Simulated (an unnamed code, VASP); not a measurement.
# Os (hcp): VASP beside the unnamed code

Wanted: the spread between two codes on one cell, functional and k mesh. The cell is taken from a series of runs on this material, whose earlier steps may have relaxed, scaled, displaced or heated it; both programs get it as it stands.

Program: the unnamed code. Level of theory: plane waves, with VASP 6.6.1 beside it; LDA. Results are calculated unless marked as measured.

## (1) The starting structure

Symmetry: P6_3/mmc, No. 194, hexagonal system. Conventional cell: a = 2.735 Å, b = 2.735 Å, c = 4.319 Å, α = 90.00°, β = 90.00°, γ = 120.00°. Nearest to Os lie 12 Os at 2.68 to 2.74 Å.

## (2) VASP: relaxation of cell and atoms, LDA

The relaxed volume is the usual yardstick between codes: in a stiff, nearly cubic crystal its relative difference is about their pressure difference at one cell divided by the bulk modulus.

Lines of VASP's logs that name or quote its potential files are left out.

INCAR reads:

```
PREC = Accurate
ENCUT = 600
EDIFF = 1E-6
ISMEAR = -1
SIGMA = 0.05
LREAL = False
LASPH = True
NELM = 60
ALGO = Normal
ISIF = 3
LWAVE = False
LCHARG = False
IBRION = 2
NSW = 80
EDIFFG = -0.01
```

POSCAR reads:

```
Os
1.0
    2.7352000000      0.0000000000      0.0000000000
   -1.3676000000      2.3687526844      0.0000000000
    0.0000000000      0.0000000000      4.3190000000
Os
2
Direct
    0.3333333333      0.6666666667      0.2500000000
    0.6666666667      0.3333333333      0.7500000000
```

KPOINTS reads:

```
regular mesh
0
Gamma
  16 16 9
```

The projector-augmented-wave data sets are Os (LDA family, release 64).

Launch:

```console
mpirun -np 1 vasp_std > vasp.out
```

Numbers of over 12 decimals in the logs are rounded to 6 here.

What it wrote:

```text
[banner, memory and clock lines left out]
POSCAR found type information on POSCAR Os
 POSCAR found :  1 types and       2 ions
 LDA part: xc-table for (Slater(with rela. corr.)+CA(PZ))
 , standard interpolation
 POSCAR, INCAR and KPOINTS ok, starting setup
 FFT: planning ... GRIDC
 FFT: planning ... GRID_SOFT
 FFT: planning ... GRID
 WAVECAR not read
 entering main loop
N       E                     dE             d eps       ncg     rms          rms(c)
DAV:   1     0.113013376111E+03    0.11301E+03   -0.84068E+03  3600   0.144E+03
DAV:   2    -0.183879191648E+02   -0.13140E+03   -0.11941E+03  3784   0.410E+02
DAV:   3    -0.266828190930E+02   -0.82949E+01   -0.75131E+01  4584   0.829E+01
DAV:   4    -0.269239470707E+02   -0.24113E+00   -0.23902E+00  3808   0.143E+01
DAV:   5    -0.269262033733E+02   -0.22563E-02   -0.22557E-02  4244   0.124E+00    0.326E+01
DAV:   6    -0.256533829733E+02    0.12728E+01   -0.14957E+00  3904   0.116E+01    0.142E+01
DAV:   7    -0.253189382988E+02    0.33444E+00   -0.87075E-01  4204   0.874E+00    0.769E-01
DAV:   8    -0.253106868480E+02    0.82515E-02   -0.78087E-03  3680   0.728E-01    0.346E-01
DAV:   9    -0.253085315099E+02    0.21553E-02   -0.14995E-03  3868   0.450E-01    0.584E-02
DAV:  10    -0.253085470972E+02   -0.15587E-04   -0.27440E-05  4156   0.478E-02    0.116E-02
DAV:  11    -0.253085370343E+02    0.10063E-04   -0.27719E-06  3420   0.201E-02    0.158E-03
DAV:  12    -0.253085368728E+02    0.16157E-06   -0.18493E-07  1908   0.427E-03
   1 F= -.25308537E+02 E0= -.25304559E+02  d E =-.253085E+02
[...]
2 F= -.25007776E+02 E0= -.25004444E+02  d E =0.300760E+00
[...]
3 F= -.25321894E+02 E0= -.25318034E+02  d E =-.133568E-01
[...]
4 F= -.25321917E+02 E0= -.25318061E+02  d E =-.133797E-01
[...]
5 F= -.25321913E+02 E0= -.25318060E+02  d E =-.133762E-01
[...]
6 F= -.25321864E+02 E0= -.25318022E+02  d E =0.495029E-04
       N       E                     dE             d eps       ncg     rms          rms(c)
DAV:   1    -0.253219921025E+02   -0.12860E-03   -0.31606E-03  3624   0.496E-01    0.131E-01
DAV:   2    -0.253219355463E+02    0.56556E-04   -0.50854E-05  4224   0.839E-02    0.593E-02
DAV:   3    -0.253219214476E+02    0.14099E-04   -0.47435E-05  4028   0.683E-02    0.116E-02
DAV:   4    -0.253219214765E+02   -0.28840E-07   -0.12470E-06  1872   0.120E-02
   7 F= -.25321921E+02 E0= -.25318072E+02  d E =-.837323E-05
[... lines that VASP prints between these steps are left out, but for these:]
 ZBRENT: interpolating
 ZBRENT: interpolating
 ZBRENT: accuracy reached
 reached required accuracy - stopping structural energy minimisation
```

Hardware: 1 MPI rank of an x86-64 processor (model not recorded), shared host.

Parts of OUTCAR (step 2):

```text
 ion  position               nearest neighbor table
   1  0.333  0.667  0.250-   2 2.68   2 2.68   2 2.68   2 2.68   2 2.68   2 2.68
   2  0.667  0.333  0.750-   1 2.68   1 2.68   1 2.68   1 2.68   1 2.68   1 2.68

----------------------------------------------------------------------------------------

  volume of cell :      27.9829

  direct lattice vectors                    reciprocal lattice vectors
     2.735200000  0.000000000  0.000000000     0.365603978  0.211081555  0.000000000
    -1.367600000  2.368752684  0.000000000     0.000000000  0.422163110  0.000000000
     0.000000000  0.000000000  4.319000000     0.000000000  0.000000000  0.231535078

 Following reciprocal coordinates:
            Coordinates               Weight
  0.000000  0.000000  0.000000      1.000000
  0.062500  0.000000  0.000000      6.000000
  0.125000  0.000000  0.000000      6.000000
  0.187500 -0.000000  0.000000      6.000000
  0.250000  0.000000  0.000000      6.000000
  0.312500 -0.000000  0.000000      6.000000
  0.375000 -0.000000  0.000000      6.000000
  0.437500  0.000000  0.000000      6.000000
  0.500000  0.000000  0.000000      3.000000
  0.062500  0.062500  0.000000      6.000000
  0.125000  0.062500  0.000000     12.000000
  0.187500  0.062500  0.000000     12.000000
  0.250000  0.062500  0.000000     12.000000
  0.312500  0.062500  0.000000     12.000000
  0.375000  0.062500  0.000000     12.000000
  0.437500  0.062500  0.000000     12.000000
  0.125000  0.125000  0.000000      6.000000
  0.187500  0.125000  0.000000     12.000000
  0.250000  0.125000  0.000000     12.000000
  0.312500  0.125000  0.000000     12.000000
  0.375000  0.125000  0.000000     12.000000
  0.437500  0.125000  0.000000      6.000000
  0.187500  0.187500  0.000000      6.000000
  0.250000  0.187500  0.000000     12.000000
 [... further k-points ...]
[...]
2       2.5473      2.00000
      3       3.0793      2.00000
      4       6.0146      2.00000
      5       6.7869      2.00000
      6       7.0679      2.00000
      7       7.7539      2.00000
      8      11.7593      0.00000
      9      12.3411      0.00000
     10      12.4801      0.00000
     11      14.2300      0.00000
     12      15.5601      0.00000

 k-point    10 :       0.0625    0.0625    0.0000
  band No.  band energies     occupation
      1      -0.8792      2.00000
      2       2.1517      2.00000
      3       5.8111      2.00000
      4       6.9577      2.00000
      5       7.1127      2.00000
      6       7.3762      2.00000
      7       7.4316      2.00000
      8       7.6048      2.00000
      9       7.8117      2.00000
     10       8.5573      2.00000
     11      11.6113      0.00000
     12      13.5735      0.00000

 k-point    11 :       0.1250    0.0625    0.0000
  band No.  band energies     occupation
      1      -0.2819      2.00000
      2       2.6199      2.00000
      3       5.3479      2.00000
      4       6.4544      2.00000
      5       6.8338      2.00000
      6       7.2219      2.00000
      7       7.5363      2.00000
      8       7.7829      2.00000
      9       8.2429      2.00000
     10       8.3886      2.00000
     11      11.8013      0.00000
     12      15.1334      0.00000

 k-point    12 :       0.1875    0.0625    0.0000
  band No.  band energies     occupation
      1       0.5180      2.00000
      2       3.0622      2.00000
      3       5.0390      2.00000
      4       5.4283      2.00000
      5       6.6028      2.00000
      6       6.8483      2.00000
      7       7.9457      2.00000
      8       8.3207      2.00000
      9       8.3886      2.00000
     10       9.1940      1.99991
     11      12.0005      0.00000
     12      16.8001      0.00000

 [... further k-points ...]

------------------------ aborting loop because EDIFF is reached ----------------------------------------

  FORCE on cell =-STRESS in cart. coord.  units (eV):
  Direction    XX          YY          ZZ          XY          YZ          ZX
  --------------------------------------------------------------------------------------
  augment    32.07680    32.07680    31.56240    -0.00000    -0.00000    -0.00000
  -------------------------------------------------------------------------------------
  Total       -0.0089332     -0.0089332      0.0023469     -0.0000000     -0.0000000      0.0000000
  in kB       -0.5210729     -0.5210729      0.1368919     -0.0000000     -0.0000000      0.0000000
  external PRESSURE =      -0.3017513 kB  Pullay stress =       0.0000000 kB

 VOLUME and BASIS-vectors are now :
 -----------------------------------------------------------------------------
  energy-cutoff  :      600.00
  volume of cell :       27.47
      direct lattice vectors                 reciprocal lattice vectors
     2.718497028  0.000000000 -0.000000000     0.367850319  0.212378481  0.000000000
    -1.359248514  2.354287486  0.000000000    -0.000000000  0.424756962  0.000000000
    -0.000000000 -0.000000000  4.291734503     0.000000000 -0.000000000  0.233006026

 POSITION                                       TOTAL-FORCE (eV/Angst)
 -----------------------------------------------------------------------------------
     -0.00000      1.56952      1.07293        -0.000000     -0.000000      0.000000
      1.35925      0.78476      3.21880         0.000000      0.000000      0.000000
 -----------------------------------------------------------------------------------
    total drift:                               -0.000000      0.000000     -0.000000

  FREE ENERGIE OF THE ION-ELECTRON SYSTEM (eV)
  ---------------------------------------------------
  free  energy   TOTEN  =       -25.3219214765 eV

  energy  without entropy=      -25.3142222324  energy(sigma->0) =      -25.31807185

 reached required accuracy - stopping structural energy minimisation

[... 12 further parts left out ...]
```

## (3) the unnamed code: relaxation of cell and atoms, LDA

The unnamed code runs on its default PAW (the set named soft_2) files.

The same cell, functional (in two slightly different forms), mesh and smearing now go to the unnamed code.

input.yaml reads:

```yaml
crystal:
  lattice:
    - [2.7352, 0.0, 0.0]
    - [-1.3676, 2.3687526844, 0.0]
    - [0.0, 0.0, 4.319]
  atoms:
    - { symbol: Os, position: [0.3333333333, 0.6666666667, 0.25] }
    - { symbol: Os, position: [0.6666666667, 0.3333333333, 0.75] }
basis:
  ecutwfc: 420
  xc_grid: 2
hamiltonian:
  xc: lda
kpoints:
  mp_grid: { grid: [16, 16, 9] }
scf:
  occupations: { method: fermi_dirac, width: 0.05 }
  max_iter: 150
output:
  forces: true
  stress: true
relax:
  f_tol: 0.01
  max_steps: 60
  cell: {}
checkpoint:
  write: "../lda.run"
  compress: false
  write_wavefunctions: false
  write_every: 100000
```

Launch:

```console
dft run input.yaml --threads 1 --pin off --max-ram 2826MiB --backend cpu --events-out ev --progress --plain --runs-dir out
```

What it wrote:

```text
Engine: dft, aarch64-unknown-linux-gnu
Pseudopotentials: kind: paw
Pseudopotential: Os, paw, valence charge 16, recommended cutoff 420 eV (normal), Os.paw
Functional definition: SPW92
  exchange = slater_x
  correlation = pw_c
Crystal: 2 atoms, lattice volume = 27.983 Å³
Basis set: ecut = 420 eV, 537 PW (Γ), exchange–correlation on 40×40×60 points (8 copies of the dense FFT grid, shifted against one another)
Bands: 20, of which v1, the nominal top of the filled ones, is band 16 counted from 1 (15 counted from 0)
Symmetry: 24 space group operations
Space group: P63/mmc (ITA 194), of the structure as read, at distance tolerance 3.0e-5 Å
k-points: 150 of 2304
Non-local potential: Os, projectors of the file, l = 0: 3, l = 1: 2, l = 2: 2, l = 3: 1
PAW form: soft (Blöchl's): semilocal exchange-correlation on the pseudo side does not see the compensation charge
PAW frozen core: Os, regenerated for the run's functional, and the local potential with it (the file was generated under x = pbe(κ = 0.804, μ = 0.219515), c = pbe(β = 0.066725))
PAW one-centre angular grid: Os, 590 points (default); XC on 64 Gauss nodes
Initial density: superposition of atomic densities (neutral atoms: chi_scale 0, normalization atom), corrected by the library's trained network
Initial wavefunctions: pseudopotential atomic-orbital guess
Functional: x = slater, c = lda
SCF iter   1: F=—  HF=-22236.973211 eV  |F-HF|=—  |Δ(HF+E_count)|=         —  Δρ=9.63e-3  dr2=6.11e-3  ethr=1.77e-3  ⟨swp⟩=4.9  Hψ=11790  notcnv=0
preconditioner: auto → none  [metal: Δε(μ)=0.002 eV  Ē_g=6.856 eV  σ=0.050 eV  W_gap=0.01  n_scr=8 (ndim 8)  ℏωp=28.1 eV  f_vac=0.000  D(μ)=0.95/eV (n_scr^D=2)  sad-step TF]
SCF iter   2: F=—  HF=-22236.974598 eV  |F-HF|=—  |Δ(HF+E_count)|=   1.39e-3  Δρ=5.49e-3  dr2=1.97e-3  ethr=1.91e-5  ⟨swp⟩=2.0  Hψ=4918  notcnv=0
SCF iter   3: F=—  HF=-22236.975149 eV  |F-HF|=—  |Δ(HF+E_count)|=   5.51e-4  Δρ=2.44e-4  dr2=1.16e-5  ethr=6.15e-6  ⟨swp⟩=2.0  Hψ=4124  notcnv=0
SCF iter   4: F=—  HF=-22236.975143 eV  |F-HF|=—  |Δ(HF+E_count)|=   6.38e-6  Δρ=8.41e-5  dr2=4.71e-7  ethr=3.62e-8  ⟨swp⟩=2.2  Hψ=4638  notcnv=0
iter 5 did not close the SCF: its close was put off for the readings that it lacked (scf_convergence_deferred on its scf_iter line)
SCF iter   5: F=-22236.975143 eV  HF=-22236.975143 eV  |F-HF|=6.72e-9  |Δ(HF+E_count)|=   3.61e-8  Δρ=9.71e-6  dr2=1.50e-8  ethr=1.47e-9  ⟨swp⟩=2.1  Hψ=4193  notcnv=0
SCF iter   6: F=-22236.975143 eV  HF=-22236.975143 eV  |F-HF|=3.06e-10  |Δ(HF+E_count)|=   4.30e-9  Δρ=2.28e-6  dr2=7.03e-10  ethr=4.70e-11  ⟨swp⟩=2.0  Hψ=9381  notcnv=0
SCF 1 converged in 6 iterations: F = -22236.975143 eV  dr2 = 7.03e-10
  greatest PAW one-centre occupation: 1.000 electrons in one spin orbital (limit 2), on the Os atom at site 1 (counted from 0), in its partial waves of l = 0
relax step   1: F+E_penalty+E_count = -22236.97514289 eV  Δ(F+E_penalty+E_count) = +0.000e0 eV  max|allowed force component| = 1.064e-16 eV/Å  Δτ_max = 0.0000 Å  P = -9.136 GPa  Ω = 27.983 Å³  (6 SCF iters, dr2 threshold 1.00e-7 eV, accepted)
[...]
relax step   2: F+E_penalty+E_count = -22236.90804525 eV  Δ(F+E_penalty+E_count) = +6.710e-2 eV  max|allowed force component| = 3.238e-17 eV/Å  Δτ_max = 0.0000 Å  P = +22.984 GPa  Ω = 26.155 Å³  energy of the carried Pulay correction = +5.339e-4 eV  (6 SCF iters, dr2 threshold 2.00e-7 eV, rejected (line search))
[...]
relax step   3: F+E_penalty+E_count = -22236.99244156 eV  Δ(F+E_penalty+E_count) = -1.730e-2 eV  max|allowed force component| = 7.401e-17 eV/Å  Δτ_max = 0.0000 Å  P = -0.801 GPa  Ω = 27.439 Å³  energy of the carried Pulay correction = +1.555e-4 eV  (6 SCF iters, accepted)
[...]
relax step   4: F+E_penalty+E_count = -22236.99258021 eV  Δ(F+E_penalty+E_count) = -1.387e-4 eV  max|allowed force component| = 1.110e-16 eV/Å  Δτ_max = 0.0000 Å  P = +0.033 GPa  Ω = 27.387 Å³  energy of the carried Pulay correction = +1.703e-4 eV  (6 SCF iters, dr2 threshold 2.00e-7 eV, accepted)
[...]
relax step   5: F+E_penalty+E_count = -22236.99238906 eV  Δ(F+E_penalty+E_count) = +1.911e-4 eV  max|allowed force component| = 6.939e-17 eV/Å  Δτ_max = 0.0000 Å  P = +0.045 GPa  Ω = 27.387 Å³  stress off target by 4.73e-2 GPa  SCF on the basis re-selected at this cell (its energy is not comparable with the rows above)  (8 SCF iters)
basis re-selected at this cell: Δ(F+E_penalty+E_count) = +1.911e-4 eV, ΔP = +0.012 GPa vs the last step (what re-selecting the basis moved, of the pressure what is left beyond the Pulay correction that the steps carried, after the strain that the cell walked since its last selection, with what the two solves' SCF thresholds leave and, on support functions, any second-order correction that the steps lacked; it is no m [...]
SCF converged after 8 iterations
Free energy (F): -22236.992389 eV
Harris-Foulkes:  -22236.992389 eV  (|F-HF|=3.64e-12)
Internal energy: -22236.984705 eV  (E = F + TS)
E sigma→0 (E₀):  -22236.988547 eV
Entropy (-TS):   -0.007684 eV (-3.842 meV/atom)
Fermi energy:    26.337683 eV
--- Per-component energies (eV) ---
  E_band       = -121.871893
  E_kinetic    = 1127.361856
  E_local      = -1539.812052  (includes V_loc(G=0)·N_el)
  E_nonlocal   = 10.506180
  E_hartree    = 640.683485
  E_xc         = -531.566053
  E_vxc        = -569.619185  (∫ρ·V_xc dr)
  E_paw        = -17495.469372  (= ΣΔE_a)
  E_vpaw       = -431.675479  (= ΣTr[D̂ρ^β])
  E_aug_tail   = -0.000183  (compensation charges beyond the density's cutoff)
  E_ewald      = -4449.414034
  E_core_change = 0.725468  (= ΣΔE_core)
  E_smearing   = -0.007684  (= −TS)
  E_closure    = 0.000000  (closes the sum)
  Σ components = -22236.992389   (vs F -22236.992389, Δ=0.00e0)
--- Forces (eV/Å), atoms counted from 1 ---
  atom   1  Os    -0.00000000     0.00000000     0.00000000
  atom   2  Os     0.00000000    -0.00000000     0.00000000
  max |Σ_I F_I| component: 1.85e-17 eV/Å
--- Stress (GPa, compression-positive) ---
        0.043820      -0.000000       0.000000
        0.000000       0.043820       0.000000
        0.000000       0.000000       0.047348
  P = ⅓ Tr σ = 0.0450 GPa (0.450 kbar)
--- Relaxed structure (4 steps of the walk, 3 accepted, 1 SCFs on fresh bases) ---
  F+E_penalty+E_count = -22236.99238906 eV   max|allowed force component| = 6.939e-17 eV/Å   (the final SCF, on the basis selected at the relaxed cell)
  cell:  # Å, volume = 27.3873 Å³
    - [2.715452, 0.0, 0.0]
    - [-1.357726, 2.351650, 0.0]
    - [0.0, 0.0, 4.288780]
  atoms:
    - { symbol: Os, position: [0.333333, 0.666667, 0.250000] }
    - { symbol: Os, position: [0.666667, 0.333333, 0.75] }
```

The job ended after 28 s (1 thread of Arm Neoverse V2, shared host).

Reading the cycles: dr2 is the Hartree energy of the density residual (eV), the measure of convergence; HF is the Harris–Foulkes estimate of the energy, which meets the free energy F at convergence.

## (4) Differences

Known differences besides the potentials themselves: the two LDA forms differ slightly; the data sets hold 32 valence electrons in the unnamed code (on its default PAW (the set named soft_2) files) and 16 in VASP; the cutoff is 420 eV in the unnamed code and 600 eV in VASP; VASP's log shows a relativistic correction to its local exchange, the unnamed code's none; the unnamed code adds a Pulay correction to the stress that steers its cell, VASP none. Total energies have different zeros and are not compared.

The two programs side by side:

| quantity | unnamed code | VASP | difference |
| --- | --- | --- | --- |
| volume (Å³) | 27.39 | 27.47 | -0.29 % |
| edge a after relaxation, in the typed setting (Å) | 2.716 | 2.719 | -0.11 % |
| edge c after relaxation, in the typed setting (Å) | 4.289 | 4.292 | -0.07 % |

## (5) What came out

| Item | Value |
| --- | --- |
| difference in volume (relaxation of cell and atoms, LDA) | -0.29 % |

In words: The difference in volume is -0.29 % (relaxation of cell and atoms, LDA), within the 1.2 % picked in this series as the mark of a large difference, as far as the stopping tolerances let one tell. The data sets hold unlike numbers of valence electrons (32 in the unnamed code and 16 in VASP), so part of the differences may come from the potentials. Such differences can come from data sets, numerical settings and the points named under the comparisons, not from the functional's error against experiment.

[Lines on the potential files, build, host, timing and source positions are cut from VASP's logs without a mark.]

[Logs are printed without paths, hosts, clocks, repeated set-up lines and the standing remarks that a program may print on its own settings, such as how far it seeks lower states.]

[Hosts, paths, dates, database ids (printed as entryN), source tags and the programs' standing remarks are cut or masked in the printed files.]

[VASP runs that did not converge can be left out without a line of their own.]
